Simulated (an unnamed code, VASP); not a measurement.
# Te4O9 (R-3) in two plane-wave programs, part 2 of 3

Aim: how closely do two programs agree when they are given the same cell, functional and k mesh? Of the first pair: The structure shown is the start of the unnamed-code relaxation below; VASP solves that cell, so the two are compared at the walk's first step.

VASP 6.6.1 and the unnamed code.

So far: The starting structure; the unnamed code: relaxation, PBE.

### 3. VASP: single point, PBE, start cell, pair 1

Level of this step: PBE; plane waves and PAW (Te, O) (VASP).

The same cell, functional, mesh and smearing now go to VASP, with its own data sets.

Lines of VASP's logs that name or quote its potential files are left out.

File INCAR:

```
SYSTEM = Te4O9
PREC = Accurate
ENCUT = 520
EDIFF = 1E-06
NELM = 120
ISMEAR = -1
SIGMA = 0.01
LREAL = .FALSE.
ALGO = Normal
GGA = PE
NBANDS = 96
LORBIT = 11
LWAVE = .FALSE.
LCHARG = .FALSE.
ISIF = 2
LASPH = .TRUE.
GGA_COMPAT = .FALSE.
EFERMI = MIDGAP
KPAR = 4
```

File POSCAR:

```
Te4O9
1.0
    4.6716190000      2.6971600000      4.9186830000
   -4.6716190000      2.6971600000      4.9186830000
    0.0000000000     -5.3943210000      4.9186830000
Te O
8 18
Direct
    0.1829583922      0.1829583922      0.1829583583
    0.8170416756      0.8170416756      0.8170416417
    0.2934656287      0.8427486420      0.6003897823
    0.8427486420      0.6003898162      0.2934655948
    0.6003898162      0.2934656287      0.8427486081
    0.7065344391      0.1572514257      0.3996102177
    0.1572514257      0.3996102516      0.7065344052
    0.3996102516      0.7065344391      0.1572513918
    0.9551352164      0.0707234301      0.2807764493
    0.0707234301      0.2807764832      0.9551351825
    0.2807764832      0.9551352164      0.0707233962
    0.0448648513      0.9292766376      0.7192235507
    0.9292766376      0.7192235846      0.0448648174
    0.7192235846      0.0448648513      0.9292766037
    0.9155553255      0.5862362438      0.7237081901
    0.5862362438      0.7237082240      0.9155552916
    0.7237082240      0.9155553255      0.5862362099
    0.0844447422      0.4137638240      0.2762918098
    0.4137638240      0.2762918437      0.0844447083
    0.2762918437      0.0844447422      0.4137637901
    0.7730012297      0.2858707518      0.5762355938
    0.2858707518      0.5762356277      0.7730011958
    0.5762356277      0.7730012297      0.2858707179
    0.2269988381      0.7141293160      0.4237644062
    0.7141293160      0.4237644401      0.2269988042
    0.4237644401      0.2269988381      0.7141292821
```

File KPOINTS:

```
Automatic mesh
0
Gamma
4 4 4
0 0 0
```

Potentials, in the order of the species: Te and O (PBE family, release 64).

Launch:

```bash
$ mpirun -np 4 vasp_std
```

Numbers of over 12 decimals in the logs are rounded to 6 here.

Log:

```text
[banner, memory and clock lines left out]
running    4 mpi-ranks, on    1 nodes
 distrk:  each k-point on    1 cores,    4 groups
 distr:  one band on    1 cores,    1 groups

 POSCAR found type information on POSCAR TeO
 POSCAR found :  2 types and      26 ions
|                                                                             |
|               ----> ADVICE to this user running VASP <----                  |
|                                                                             |
|     You have a (more or less) 'large supercell' and for larger cells it     |
|     might be more efficient to use real-space projection operators.         |
|     Therefore, try LREAL= Auto in the INCAR file.                           |
|     Mind: For very accurate calculation, you might also keep the            |
|     reciprocal projection scheme (i.e. LREAL=.FALSE.).                      |
|                                                                             |

 LDA part: xc-table for (Slater+PW92), standard interpolation
 POSCAR, INCAR and KPOINTS ok, starting setup
 FFT: planning ... GRIDC
 FFT: planning ... GRID_SOFT
 FFT: planning ... GRID
 WAVECAR not read
 entering main loop
       N       E                     dE             d eps       ncg     rms          rms(c)
DAV:   1     0.110817285675E+04    0.11082E+04   -0.78873E+04  2704   0.150E+03
DAV:   2    -0.726789373354E+02   -0.11809E+04   -0.11424E+04  3336   0.323E+02
DAV:   3    -0.169886726586E+03   -0.97208E+02   -0.95965E+02  3072   0.100E+02
DAV:   4    -0.172015382580E+03   -0.21287E+01   -0.21141E+01  3432   0.147E+01
DAV:   5    -0.172057917194E+03   -0.42535E-01   -0.42471E-01  3192   0.208E+00    0.726E+01
DAV:   6    -0.139259337568E+03    0.32799E+02   -0.14730E+02  2896   0.398E+01    0.397E+01
DAV:   7    -0.139230809378E+03    0.28528E-01   -0.10774E+01  3016   0.104E+01    0.261E+01
DAV:   8    -0.139137486712E+03    0.93323E-01   -0.73814E-01  3264   0.324E+00    0.113E+01
DAV:   9    -0.139134733495E+03    0.27532E-02   -0.22103E-01  3128   0.212E+00    0.181E+00
DAV:  10    -0.139126772089E+03    0.79614E-02   -0.35407E-02  3136   0.900E-01    0.211E+00
DAV:  11    -0.139126211470E+03    0.56062E-03   -0.14283E-02  3128   0.470E-01    0.802E-01
DAV:  12    -0.139125810657E+03    0.40081E-03   -0.15832E-03  3136   0.159E-01    0.337E-01
DAV:  13    -0.139125875141E+03   -0.64485E-04   -0.57545E-04  3008   0.789E-02    0.275E-01
DAV:  14    -0.139125907610E+03   -0.32468E-04   -0.74070E-05  3216   0.407E-02    0.122E-01
DAV:  15    -0.139125918475E+03   -0.10865E-04   -0.61642E-05  2952   0.284E-02    0.126E-01
DAV:  16    -0.139125920301E+03   -0.18260E-05   -0.65789E-06  3072   0.100E-02    0.948E-02
DAV:  17    -0.139125923073E+03   -0.27715E-05   -0.33212E-06  2472   0.657E-03    0.422E-02
DAV:  18    -0.139125924589E+03   -0.15169E-05   -0.81663E-07  1856   0.346E-03    0.125E-02
DAV:  19    -0.139125924857E+03   -0.26780E-06   -0.44572E-07  1680   0.230E-03
   1 F= -.13912592E+03 E0= -.13912592E+03  d E =0.000000E+00
```

Hardware: 4 MPI ranks of Intel Xeon Platinum 8559C (Emerald Rapids), shared host.

OUTCAR, selected parts (step 3):

```text
ion  position               nearest neighbor table
   1  0.183  0.183  0.183-  19 1.90  20 1.90  18 1.90   9 1.95  10 1.95  11 1.95   6 3.57   7 3.57
                             8 3.57   5 3.68   3 3.68   4 3.68
   2  0.817  0.817  0.817-  16 1.90  17 1.90  15 1.90  12 1.95  13 1.95  14 1.95   3 3.57   4 3.57
                             5 3.57   8 3.68   6 3.68   7 3.68
   3  0.293  0.843  0.600-  24 1.90  12 1.91  20 2.02  22 2.12   7 3.47   8 3.47   2 3.57   1 3.68

  LATTYP: Found a trigonal (rhomboedric) cell.
 ALAT       =     7.3001464781
 COS(alpha) =     0.1809664745

 Subroutine GETGRP returns: Found  6 space group operations
 (whereof  6 operations were pure point group operations)

The static configuration has the point symmetry S_6 .

 Found     14 irreducible k-points:

   k-points           NKPTS =     14   k-points in BZ     NKDIM =     14   number of bands    NBANDS=     96

   dimension x,y,z NGX =    54 NGY =   54 NGZ =   54
   dimension x,y,z NGXF=   108 NGYF=  108 NGZF=  108

   ENCUT  =  520.0 eV  38.22 Ry    6.18 a.u.  13.57 13.57 13.57*2*pi/ulx,y,z

   NELECT =     156.0000    total number of electrons

 k-points in reciprocal lattice and weights: Automatic mesh
   0.00000000  0.00000000  0.00000000       0.016
   0.25000000  0.00000000  0.00000000       0.094
   0.50000000  0.00000000  0.00000000       0.047
   0.25000000  0.25000000  0.00000000       0.094
   0.50000000  0.25000000  0.00000000       0.094
   0.50000000  0.00000000 -0.25000000       0.094
  -0.25000000  0.25000000  0.00000000       0.094
   0.50000000  0.50000000  0.00000000       0.047
   0.25000000  0.25000000  0.25000000       0.031
[...]
-0.25000000  0.50000000  0.25000000       0.094
   0.50000000  0.50000000  0.50000000       0.016

 average (electrostatic) potential at core
       1 -91.4165       2 -91.4165       3 -90.6509       4 -90.6509       5 -90.6509
       6 -90.6509       7 -90.6509       8 -90.6509       9 -70.0820      10 -70.0820
      11 -70.0820      12 -70.0820      13 -70.0820      14 -70.0820      15 -69.6794
      16 -69.6794      17 -69.6794      18 -69.6794      19 -69.6795      20 -69.6794
      21 -69.7953      22 -69.7953      23 -69.7953      24 -69.7953      25 -69.7953
      26 -69.7953

 E-fermi :   5.4442

 k-point     1 :       0.0000    0.0000    0.0000
  band No.  band energies     occupation
    ...
     74       3.7869      2.00000
     75       3.7950      2.00000
     76       3.7950      2.00000
     77       3.8997      2.00000
     78       3.8997      2.00000
     79       7.1894      0.00000
     80       7.8085      0.00000
     81       7.9972      0.00000
     82       8.7735      0.00000
     83       8.7735      0.00000
    ...

 k-point     2 :       0.2500    0.0000    0.0000
  band No.  band energies     occupation
    ...
     74       3.7062      2.00000
     75       3.8360      2.00000
     76       3.8731      2.00000
     77       3.9257      2.00000
     78       3.9752      2.00000
     79       7.1598      0.00000
     80       7.6286      0.00000
     81       8.3347      0.00000
     82       8.4970      0.00000
     83       8.7066      0.00000
    ...

 k-point     3 :       0.5000    0.0000    0.0000
  band No.  band energies     occupation
    ...
     74       3.6700      2.00000
     75       3.8478      2.00000
     76       3.9218      2.00000
     77       3.9515      2.00000
     78       4.0808      2.00000
     79       7.1116      0.00000
     80       7.4561      0.00000
     81       8.2761      0.00000
     82       8.6240      0.00000
     83       8.7761      0.00000
    ...

  Total       15.9144576     15.9144558     16.2695049     -0.0000007     -0.0000011     -0.0000000
  in kB       68.5690544     68.5690466     70.0988118     -0.0000031     -0.0000048     -0.0000000
  external PRESSURE =      69.0789709 kB  Pullay stress =       0.0000000 kB

  energy-cutoff  :      520.00
  volume of cell :      371.86
      direct lattice vectors                 reciprocal lattice vectors
     4.671619000  2.697160000  4.918683000     0.107029276  0.061793385  0.067768822
    -4.671619000  2.697160000  4.918683000    -0.107029276  0.061793385  0.067768822
     0.000000000 -5.394321000  4.918683000     0.000000000 -0.123586770  0.067768810

 POSITION                                       TOTAL-FORCE (eV/Angst)
 -----------------------------------------------------------------------------------
      0.00000     -0.00000      2.69974        -0.000000      0.000000     -0.231905
      0.00000     -0.00000     12.05631        -0.000000     -0.000000      0.231905
     -2.56604     -0.17414      8.54180         0.424504      0.064993      0.581472
      1.13221      2.30933      8.54180        -0.155966     -0.400128      0.581472
      1.43383     -2.13519      8.54180        -0.268538      0.335134      0.581472
      2.56604      0.17414      6.21424        -0.424504     -0.064993     -0.581472
     -1.13221     -2.30933      6.21424         0.155966      0.400128     -0.581472
     -1.43383      2.13518      6.21424         0.268538     -0.335134     -0.581472
      4.13163      1.25231      6.42692         0.312959     -0.074211     -0.313511
     -0.98129     -4.20425      6.42692        -0.220748     -0.233925     -0.313511
     -3.15035      2.95195      6.42692        -0.092211      0.308136     -0.313511
     -4.13163     -1.25231      8.32913        -0.312959      0.074211      0.313511
      0.98129      4.20425      8.32913         0.220748      0.233925      0.313511
      3.15035     -2.95195      8.32913         0.092211     -0.308136      0.313511
      1.53845      0.14666     10.94653         0.161438      0.020240     -0.511721
     -0.64222     -1.40567     10.94653        -0.063191     -0.149929     -0.511721
     -0.89624      1.25901     10.94653        -0.098247      0.129690     -0.511721
     -1.53845     -0.14666      3.80952        -0.161438     -0.020240      0.511721
      0.64222      1.40567      3.80952         0.063191      0.149929      0.511721
      0.89624     -1.25901      3.80952         0.098247     -0.129690      0.511721
      2.27569     -0.25245      8.04258        -0.065721      0.074002      0.617227
     -1.35647     -1.84458      8.04258         0.096948      0.019915      0.617227
     -0.91921      2.09703      8.04258        -0.031227     -0.093917      0.617227
     -2.27569      0.25245      6.71347         0.065721     -0.074002     -0.617227
      1.35647      1.84458      6.71347        -0.096948     -0.019915     -0.617227
      0.91921     -2.09703      6.71347         0.031227      0.093917     -0.617227
 -----------------------------------------------------------------------------------
    total drift:                                0.000000     -0.004290     -0.008174

  FREE ENERGIE OF THE ION-ELECTRON SYSTEM (eV)
  ---------------------------------------------------
  free  energy   TOTEN  =      -139.1259248572 eV

  energy  without entropy=     -139.1259248572  energy(sigma->0) =     -139.12592486

 total charge
# of ion       s       p       d       tot
------------------------------------------
    1        1.198   1.541   0.516   3.256
    2        1.198   1.541   0.516   3.256
    3        1.449   1.463   0.263   3.175
    4        1.449   1.463   0.263   3.175
    5        1.449   1.463   0.263   3.175
    6        1.449   1.463   0.263   3.175
    7        1.449   1.463   0.263   3.175
    8        1.449   1.463   0.263   3.175
    9        1.581   3.494   0.000   5.075
   10        1.581   3.494   0.000   5.075
   11        1.581   3.494   0.000   5.075
   12        1.581   3.494   0.000   5.075
   13        1.581   3.494   0.000   5.075
   14        1.581   3.494   0.000   5.075
   15        1.580   3.489   0.000   5.069
   16        1.580   3.489   0.000   5.069
   17        1.580   3.489   0.000   5.069
   18        1.580   3.489   0.000   5.069
   19        1.580   3.489   0.000   5.069
   20        1.580   3.489   0.000   5.069
   21        1.586   3.455   0.000   5.041
   22        1.586   3.455   0.000   5.041
   23        1.586   3.455   0.000   5.041
   24        1.586   3.455   0.000   5.041
   25        1.586   3.455   0.000   5.041
   26        1.586   3.455   0.000   5.041
--------------------------------------------------
tot         39.572  74.488   2.609 116.670

[... 3 further parts left out ...]
```

The run ends at a pressure of 6.91 GPa, with forces up to 0.72 eV/Å.

### 4. Comparison

Known differences besides the potentials themselves: the data sets hold 236 valence electrons in the unnamed code (on its default PAW (the set named soft_2) files) and 156 in VASP; the cutoff is 420 eV in the unnamed code and 520 eV in VASP. Total energies have different zeros and are not compared.

Forces on 7 of the 26 atoms, those with the largest forces and the largest differences (eV/Å; atoms numbered as in POSCAR):

```tsv
atom	unnamed code x, y, z	VASP x, y, z
Te3	0.406, 0.039, 0.485	0.425, 0.065, 0.581
Te4	-0.169, -0.371, 0.485	-0.156, -0.400, 0.581
Te5	-0.237, 0.332, 0.485	-0.269, 0.335, 0.581
Te6	-0.406, -0.039, -0.485	-0.425, -0.065, -0.581
Te7	0.169, 0.371, -0.485	0.156, 0.400, -0.581
Te8	0.237, -0.332, -0.485	0.269, -0.335, -0.581
O21	-0.058, 0.101, 0.584	-0.066, 0.074, 0.617
```

The forces differ by 37 meV/Å r.m.s., which is 11.2 % of the r.m.s. force of 0.331 eV/Å (both taken over all components).

### 5. The unnamed code: relaxation, PBE

This run makes the geometry at which the two programs are then compared. The cell compared in this pair holds 407.04 Å³, against 371.86 Å³ for the pair before.

The structure compared here is the end of the unnamed-code relaxation.

This is the run of step 2 again, met here at its other cell.

(Continued in part 3 of 3.)

[Lines on the potential files, build, host, timing and source positions are cut from VASP's logs without a mark.]

[Logs are printed without paths, hosts, clocks, repeated set-up lines and the standing remarks that a program may print on its own settings, such as how far it seeks lower states.]

[Hosts, paths, dates, database ids (printed as entryN), source tags and the programs' standing remarks are cut or masked in the printed files.]

[VASP runs that did not converge can be left out without a line of their own.]
